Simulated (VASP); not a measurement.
# La3Ag (P1) in VASP: further runs

The runs below take La3Ag through single point, with PBEsol.

All numbers are computed with VASP 6.6.1; they aren't measurements. Logs are shortened: lines on timing, memory, paths and dates and some standing lists are left out, and cuts for length are marked.

**1. The cell of the first run**

The typed cell holds 4 atoms: a = 5.019 Å, b = 5.019 Å, c = 5.019 Å, α = 90.00°, β = 90.00°, γ = 90.00°.

**2. Single point, PBEsol**

Contents of INCAR:

```
PREC = Accurate
ENCUT = 520
EDIFF = 1E-6
ISMEAR = -1
SIGMA = 0.1
LREAL = False
LASPH = True
NELM = 60
ALGO = Normal
ISIF = 2
LWAVE = False
LCHARG = False
GGA = PS
NBANDS = 30
```

Contents of KPOINTS:

```
regular mesh
0
Gamma
  4 4 4
```

Contents of POSCAR:

```
La3Ag
1.0
    5.0195000000      0.0000000000      0.0000000000
    0.0000000000      5.0195000000      0.0000000000
    0.0000000000      0.0000000000      5.0195000000
La Ag
3 1
Direct
    0.0029535494      0.4897313542      0.4731644928
    0.5005030570     -0.0012310545      0.4953265657
    0.5101590611      0.5092230820     -0.0146158965
    0.0191905107      0.0036979276     -0.0093483079
```

Potentials or basis: VASP PAW PBE potentials, release 64 (La, Ag).

Run with:

```bash
> cat potpaw_PBE.64/La/POTCAR potpaw_PBE.64/Ag/POTCAR > POTCAR
> mpirun -np 1 vasp_std > vasp.out
```

OUTCAR:

```text
PREC = Accurate
   ENCUT = 520
   EDIFF = 1E-6
   ISMEAR = -1
   LREAL = False
   LASPH = True
   NELM = 60
   ISIF = 2
   GGA = PS

 ion  position               nearest neighbor table
   1  0.003  0.490  0.473-   4 3.44   3 3.48   2 3.51   2 3.53   3 3.53   4 3.54   4 3.56   3 3.57
                             2 3.57   2 3.59   3 3.62
   2  0.501  0.999  0.495-   4 3.47   3 3.48   4 3.50   1 3.51   1 3.53   3 3.55   3 3.55   1 3.57
                             1 3.59   4 3.60   3 3.62   4 3.63
   3  0.510  0.509  0.985-   2 3.48   1 3.48   4 3.50   1 3.53   4 3.54   2 3.55   2 3.55   4 3.56
                             1 3.57   4 3.60   1 3.62   2 3.62
   4  0.019  0.004  0.991-   1 3.44   2 3.47   3 3.50   2 3.50   3 3.54   1 3.54   3 3.56   1 3.56
                             2 3.60   3 3.60   2 3.63

  LATTYP: Found a simple cubic cell.
 ALAT       =     5.0195000000

  Lattice vectors:

 A1 = (   5.0195000000,   0.0000000000,   0.0000000000)
 A2 = (   0.0000000000,   5.0195000000,   0.0000000000)
 A3 = (   0.0000000000,   0.0000000000,   5.0195000000)

Analysis of symmetry for initial positions (statically):
=====================================================================
 Subroutine PRICEL returns:
 Original cell was already a primitive cell.

 Routine SETGRP: Setting up the symmetry group for a
 simple cubic supercell.

 Subroutine GETGRP returns: Found  1 space group operations
 (whereof  1 operations were pure point group operations)
 out of a pool of 48 trial point group operations.

The static configuration has the point symmetry C_1 .

Analysis of symmetry for dynamics (positions and initial velocities):
=====================================================================
 Subroutine PRICEL returns:
 Original cell was already a primitive cell.

 Routine SETGRP: Setting up the symmetry group for a
 simple cubic supercell.

 Subroutine GETGRP returns: Found  1 space group operations
 (whereof  1 operations were pure point group operations)
 out of a pool of 48 trial point group operations.

The dynamic configuration has the point symmetry C_1 .

 Subroutine INISYM returns: Found  1 space group operations
 (whereof  1 operations are pure point group operations),
 and found     1 'primitive' translations

----------------------------------------------------------------------------------------

                                     Primitive cell

  volume of cell :     126.4682

  direct lattice vectors                    reciprocal lattice vectors
     5.019500000  0.000000000  0.000000000     0.199223030  0.000000000  0.000000000
     0.000000000  5.019500000  0.000000000     0.000000000  0.199223030  0.000000000
     0.000000000  0.000000000  5.019500000     0.000000000  0.000000000  0.199223030

  length of vectors
     5.019500000  5.019500000  5.019500000     0.199223030  0.199223030  0.199223030

  position of ions in fractional coordinates (direct lattice)
     0.002953549  0.489731354  0.473164493
     0.500503057  0.998768945  0.495326566
     0.510159061  0.509223082  0.985384104
     0.019190511  0.003697928  0.990651692

  ion indices of the primitive-cell ions
   primitive index   ion index
                 1           1
                 2           2
                 3           3
                 4           4

----------------------------------------------------------------------------------------

 KPOINTS: regular mesh

Automatic generation of k-mesh.
 Grid dimensions read from file:
 generate k-points for:    4    4    4

 Generating k-lattice:

  Cartesian coordinates                     Fractional coordinates (reciprocal lattice)
     0.049805758  0.000000000  0.000000000     0.250000000  0.000000000  0.000000000
     0.000000000  0.049805758  0.000000000     0.000000000  0.250000000  0.000000000
     0.000000000  0.000000000  0.049805758     0.000000000  0.000000000  0.250000000

  Length of vectors
     0.049805758  0.049805758  0.049805758

  Shift w.r.t. Gamma in fractional coordinates (k-lattice)
     0.000000000  0.000000000  0.000000000

 Subroutine IBZKPT returns following result:
 ===========================================

 Found     36 irreducible k-points:

 Following reciprocal coordinates:
            Coordinates               Weight
  0.000000  0.000000  0.000000      1.000000
  0.250000  0.000000  0.000000      2.000000
  0.000000  0.250000  0.000000      2.000000
  0.000000  0.000000  0.250000      2.000000
  0.500000  0.000000  0.000000      1.000000
  0.000000  0.500000  0.000000      1.000000
[... 16 lines left out ...]
  0.250000  0.250000  0.250000      2.000000
 -0.250000  0.250000  0.250000      2.000000
 [... further k-points ...]
   k-points           NKPTS =     36   k-points in BZ     NKDIM =     36   number of bands    NBANDS=     30
   number of dos      NEDOS =    301   number of ions     NIONS =      4
   total plane-waves  NPLWV =  64000
   dimension x,y,z NGX =    40 NGY =   40 NGZ =   40
   dimension x,y,z NGXF=    80 NGYF=   80 NGZF=   80
   ions per type =               3   1
   NGX,Y,Z   is equivalent  to a cutoff of  13.25, 13.25, 13.25 a.u.
   NGXF,Y,Z  is equivalent  to a cutoff of  26.50, 26.50, 26.50 a.u.
 SYSTEM =  unknown system
   PREC   = accura    normal or accurate (medium, high low for compatibility)
   ISTART =      0    job   : 0-new  1-cont  2-samecut
   ICHARG =      2    charge: 1-file 2-atom 10-const
   ISPIN  =      1    spin polarized calculation?
   LNONCOLLINEAR =      F non collinear calculations
   LSORBIT =      F    spin-orbit coupling
   LASPH  =      T    aspherical Exc in radial PAW
   ENCUT  =  520.0 eV  38.22 Ry    6.18 a.u.   9.33  9.33  9.33*2*pi/ulx,y,z
   NELM   =     60;   NELMIN=  2; NELMDL= -5     # of ELM steps
   EDIFF  = 0.1E-05   stopping-criterion for ELM
   LREAL  =      F    real-space projection
   EDIFFG = 0.1E-04   stopping-criterion for IOM
   NSW    =      0    number of steps for IOM
   IBRION =     -1    ionic relax: 0-MD 1-quasi-New 2-CG
   NFREE  =      0    steps in history (QN), initial steepest desc. (CG)
   ISIF   =      2    stress and relaxation
   ISYM   =      2    0-nonsym 1-usesym 2-fastsym
   POTIM  = 0.5000    time-step for ionic-motion
   TEBEG  =    0.0;   TEEND  =   0.0 temperature during run
   PSTRESS=    0.0 pullay stress
   NELECT =      44.0000    total number of electrons
   NUPDOWN=      -1.0000    fix difference up-down
   EMIN   =  10.00;   EMAX   =-10.00  energy-range for DOS
   EFERMI =   0.00;   METHOD = LEGACY
   ISMEAR =    -1;   SIGMA  =   0.10  broadening in eV -4-tet -1-fermi 0-gaus
   EFERMI_NEDOS =   21; number of points for ismear=-14 and -15
   IALGO  =     38    algorithm
   IMIX   =      4    mixing-type and parameters
     AMIX     =   0.40;   BMIX     =  1.00
     AMIX_MAG =   1.60;   BMIX_MAG =  1.00
  volume/ion in A,a.u.               =      31.62       213.36
  Fermi-wavevector in a.u.,A,eV,Ry     =   1.151415  2.175859 18.038016  1.325757
  Thomas-Fermi vector in A             =   2.288073
   LORBIT       =      0    0 simple, 1 ext, 2 COOP (PROOUT), +10 PAW based schemes
   GGA     = PS    functional components
   LHFCALC =     F    Hartree Fock is set to
   AEXX    =    0.0000 exact exchange contribution
   IVDW    =     0    specifies the selected vdW correction
   LEPSILON=     F    determine dielectric tensor
   LRPA    =     F    only Hartree local field effects (RPA)
 non-spin polarized calculation
  energy-cutoff  :      520.00
  volume of cell :      126.47
 maximum number of plane-waves:      3448
 NGX is ok and might be reduce to    40
   NGX = 19   NGY = 19   NGZ = 19

 number of electron      43.9999999 magnetization

 Free energy of the ion-electron system (eV)
  ---------------------------------------------------
  ext. energy  EPLUGINS =         0.00000000
  ---------------------------------------------------
  free energy    TOTEN  =       -19.40458287 eV

  energy without entropy =      -19.23440099  energy(sigma->0) =      -19.31949193

 E-fermi :   7.8160     XC(G=0): -10.1149

 val. band max:        7.8041139146   @ k =   0.0000   0.0000   0.5000
 cond. band min:       7.8448766005   @ k =   0.0000   0.5000   0.5000
 fundamental gap:      0.0407626859
 Fermi energy:         7.8160221622

 k-point     1 :       0.0000    0.0000    0.0000
  band No.  band energies     occupation
      1     -25.0317      2.00000
      2     -24.6749      2.00000
      3     -24.6733      2.00000
      4      -9.2865      2.00000
      5      -9.2825      2.00000
      6      -9.2770      2.00000
[... 22 lines left out ...]
     29       9.7101      0.00000
     30       9.7143      0.00000

 k-point     2 :       0.2500    0.0000    0.0000
  band No.  band energies     occupation
      1     -24.9875      2.00000
      2     -24.7219      2.00000
      3     -24.6720      2.00000
      4      -9.1959      2.00000
      5      -9.1758      2.00000
      6      -9.1083      2.00000
[... 22 lines left out ...]
     29       9.5114      0.00000
     30       9.6945      0.00000

 k-point     3 :       0.0000    0.2500    0.0000
  band No.  band energies     occupation
      1     -24.9875      2.00000
      2     -24.7228      2.00000
      3     -24.6710      2.00000
      4      -9.1902      2.00000
      5      -9.1780      2.00000
      6      -9.1098      2.00000
[... 22 lines left out ...]
     29       9.5122      0.00000
     30       9.6964      0.00000

 k-point     4 :       0.0000    0.0000    0.2500
  band No.  band energies     occupation
      1     -24.9872      2.00000
      2     -24.7235      2.00000
      3     -24.6706      2.00000
      4      -9.1882      2.00000
      5      -9.1791      2.00000
      6      -9.1104      2.00000
[... 22 lines left out ...]
     29       9.5127      0.00000
     30       9.7057      0.00000

 k-point     5 :       0.5000    0.0000    0.0000
  band No.  band energies     occupation
      1     -24.9152      2.00000
      2     -24.7964      2.00000
      3     -24.6712      2.00000
      4      -9.0581      2.00000
      5      -9.0314      2.00000
      6      -8.7128      2.00000
[... 22 lines left out ...]
     29       9.3446      0.00000
     30       9.5362      0.00000
[... 526 lines left out ...]
     29       9.5130      0.00000
     30       9.5712      0.00000

 k-point    22 :       0.5000    0.0000    0.5000
  band No.  band energies     occupation
      1     -24.8069      2.00000
      2     -24.7930      2.00000
      3     -24.7808      2.00000
      4      -9.2401      2.00000
      5      -9.1756      2.00000
      6      -8.6405      2.00000
[... 22 lines left out ...]
     29       9.4846      0.00000
     30       9.5793      0.00000

 k-point    23 :       0.2500    0.2500    0.2500
  band No.  band energies     occupation
      1     -24.9146      2.00000
      2     -24.7376      2.00000
      3     -24.7282      2.00000
      4      -9.4279      2.00000
      5      -8.9095      2.00000
      6      -8.9006      2.00000
[... 22 lines left out ...]
     29       9.5651      0.00000
     30       9.5849      0.00000

 k-point    24 :      -0.2500    0.2500    0.2500
  band No.  band energies     occupation
      1     -24.9148      2.00000
      2     -24.7356      2.00000
      3     -24.7301      2.00000
      4      -9.4302      2.00000
      5      -8.9053      2.00000
      6      -8.9007      2.00000
[... 22 lines left out ...]
     29       9.5764      0.00000
     30       9.5961      0.00000

 [... further k-points ...]
[... 5 lines left out ...]
  --------------------------------------------------------------------------------------
  -------------------------------------------------------------------------------------
  Total       -2.1451573     -2.1140790     -2.0959630     -0.0273294      0.0023519     -0.0060485
  in kB      -27.1761761    -26.7824571    -26.5529528     -0.3462263      0.0297952     -0.0766264
  external PRESSURE =     -26.8371954 kB  Pullay stress =       0.0000000 kB

 VOLUME and BASIS-vectors are now :
 -----------------------------------------------------------------------------
  energy-cutoff  :      520.00
  volume of cell :      126.47
      direct lattice vectors                 reciprocal lattice vectors
     5.019500000  0.000000000  0.000000000     0.199223030  0.000000000  0.000000000
     0.000000000  5.019500000  0.000000000     0.000000000  0.199223030  0.000000000
     0.000000000  0.000000000  5.019500000     0.000000000  0.000000000  0.199223030

 POSITION                                       TOTAL-FORCE (eV/Angst)
 -----------------------------------------------------------------------------------
      0.01483      2.45821      2.37505         0.054340     -0.030937     -0.019628
      2.51228      5.01332      2.48629        -0.008563      0.015130      0.060578
      2.56074      2.55605      4.94614         0.025757      0.038747     -0.010192
      0.09633      0.01856      4.97258        -0.071534     -0.022940     -0.030759
 -----------------------------------------------------------------------------------
    total drift:                                0.000080      0.000044      0.000030

  FREE ENERGIE OF THE ION-ELECTRON SYSTEM (eV)
  ---------------------------------------------------
  free  energy   TOTEN  =       -19.4045828717 eV

  energy  without entropy=      -19.2344009896  energy(sigma->0) =      -19.31949193
```

It took 3.5 min on 1 thread of Intel Xeon Platinum 8259CL at 2.50GHz (Skylake/Cascade Lake), shared host; peak memory 0.33 GiB.

Results:

```yaml
Free_energy: -19.4046 eV
Pressure: -2.7 GPa
Largest_force: 0.081 eV/Å
Band_gap_on_the_k_mesh: zero (bands 22 and 23 overlap by 1.49 eV)
```

Forces on the atoms (eV/Å):
```
La   0.054 -0.031 -0.020
La  -0.009  0.015  0.061
La   0.026  0.039 -0.010
Ag  -0.072 -0.023 -0.031
```

Caveat: the PAW data sets were made with another functional, which shifts forces and pressure a little; spin-orbit coupling is left out, which moves the levels of the heavy elements.

**3. Single point, PBEsol**

Contents of INCAR:

```
SYSTEM = La3Ag
ALGO     = Normal         ! electronic algorithm
EDIFF    = 1E-6           ! SCF threshold, eV
ENCUT    = 520            ! plane-wave cutoff, eV
GGA      = PS             ! functional
ISIF     = 2              ! what is computed and relaxed
ISMEAR   = -1             ! smearing method
LASPH    = .True.         ! aspherical terms in the spheres
LCHARG   = .False.        ! write CHGCAR
LREAL    = .False.        ! projectors in reciprocal space
LWAVE    = .False.        ! write WAVECAR
NBANDS   = 30             ! bands
NELM     = 100            ! most SCF steps
PREC     = Accurate       ! precision mode
SIGMA    = 0.1            ! smearing width, eV
```

Contents of KPOINTS:

```
k-points
0
Gamma
  4 4 4
  0 0 0
```

Contents of POSCAR:

```
La3Ag
1.0
    5.0195000000      0.0000000000      0.0000000000
    0.0000000000      5.0195000000      0.0000000000
    0.0000000000      0.0000000000      5.0195000000
La Ag
3 1
Direct
    0.0126717757      0.4814511779      0.4661296948
    0.5017764772      0.0018427761      0.5116378279
    0.5213257528      0.5214686859     -0.0147373275
   -0.0029743241     -0.0033433370     -0.0185064640
```

Potentials or basis: VASP PAW PBE potentials, release 64 (La, Ag).

Run with:

```bash
> cat potpaw_PBE.64/La/POTCAR potpaw_PBE.64/Ag/POTCAR > POTCAR
> mpirun -np 1 vasp_std > vasp.out
```

It took 3 min on 1 thread of Intel Xeon Platinum 8259CL at 2.50GHz (Skylake/Cascade Lake), shared host; peak memory 0.33 GiB.

It converged, with:

```yaml
Free_energy: -19.4150 eV
Pressure: -2.8 GPa
Largest_force: 0.104 eV/Å
Band_gap_on_the_k_mesh: zero (bands 22 and 23 overlap by 1.35 eV)
```

Forces on the atoms (eV/Å):
```
La  -0.034 -0.048 -0.086
La  -0.038 -0.011  0.011
La  -0.007  0.030  0.042
Ag   0.079  0.029  0.032
```

Stress tensor (GPa, compression positive):
```
-2.78  0.04  0.10
 0.04 -2.74 -0.14
 0.10 -0.14 -2.74
```

Levels at points of the mesh, in eV from the Fermi level:
| k point | band 18 | band 19 | band 20 | band 21 | band 22 | band 23 | band 24 | band 25 | band 26 | band 27 |
| --- | --- | --- | --- | --- | --- | --- | --- | --- | --- | --- |
| (0.00, 0.00, 0.00) | -4.15 | -2.64 | -0.59 | -0.57 | -0.56 | -0.29 | -0.23 | 1.49 | 1.55 | 1.57 |
| (0.50, 0.00, 0.00) | -2.47 | -1.88 | -1.24 | -0.61 | -0.14 | -0.04 | 1.16 | 1.17 | 1.26 | 1.37 |
| (0.00, 0.50, 0.00) | -2.47 | -1.89 | -1.22 | -0.59 | -0.11 | -0.02 | 1.12 | 1.16 | 1.28 | 1.36 |
| (0.00, 0.00, 0.50) | -2.46 | -1.89 | -1.21 | -0.58 | -0.10 | -0.01 | 1.12 | 1.14 | 1.28 | 1.35 |
| (0.50, 0.50, 0.00) | -2.22 | -0.68 | -0.67 | -0.65 | -0.03 | 0.10 | 0.42 | 0.71 | 1.16 | 1.24 |
| (0.00, 0.50, 0.50) | -2.24 | -0.71 | -0.70 | -0.64 | -0.06 | 0.08 | 0.52 | 0.65 | 1.13 | 1.28 |
| (0.50, 0.00, 0.50) | -2.23 | -0.68 | -0.68 | -0.65 | -0.04 | 0.09 | 0.44 | 0.71 | 1.16 | 1.24 |
| (0.50, 0.50, 0.50) | -3.40 | -0.86 | -0.83 | -0.81 | 1.05 | 1.26 | 1.28 | 1.30 | 1.33 | 1.40 |

Caveat: the PAW data sets were made with another functional, which shifts forces and pressure a little; spin-orbit coupling is left out, which moves the levels of the heavy elements.

The gap in the log of VASP goes by the Fermi energy; the results here count the filled bands.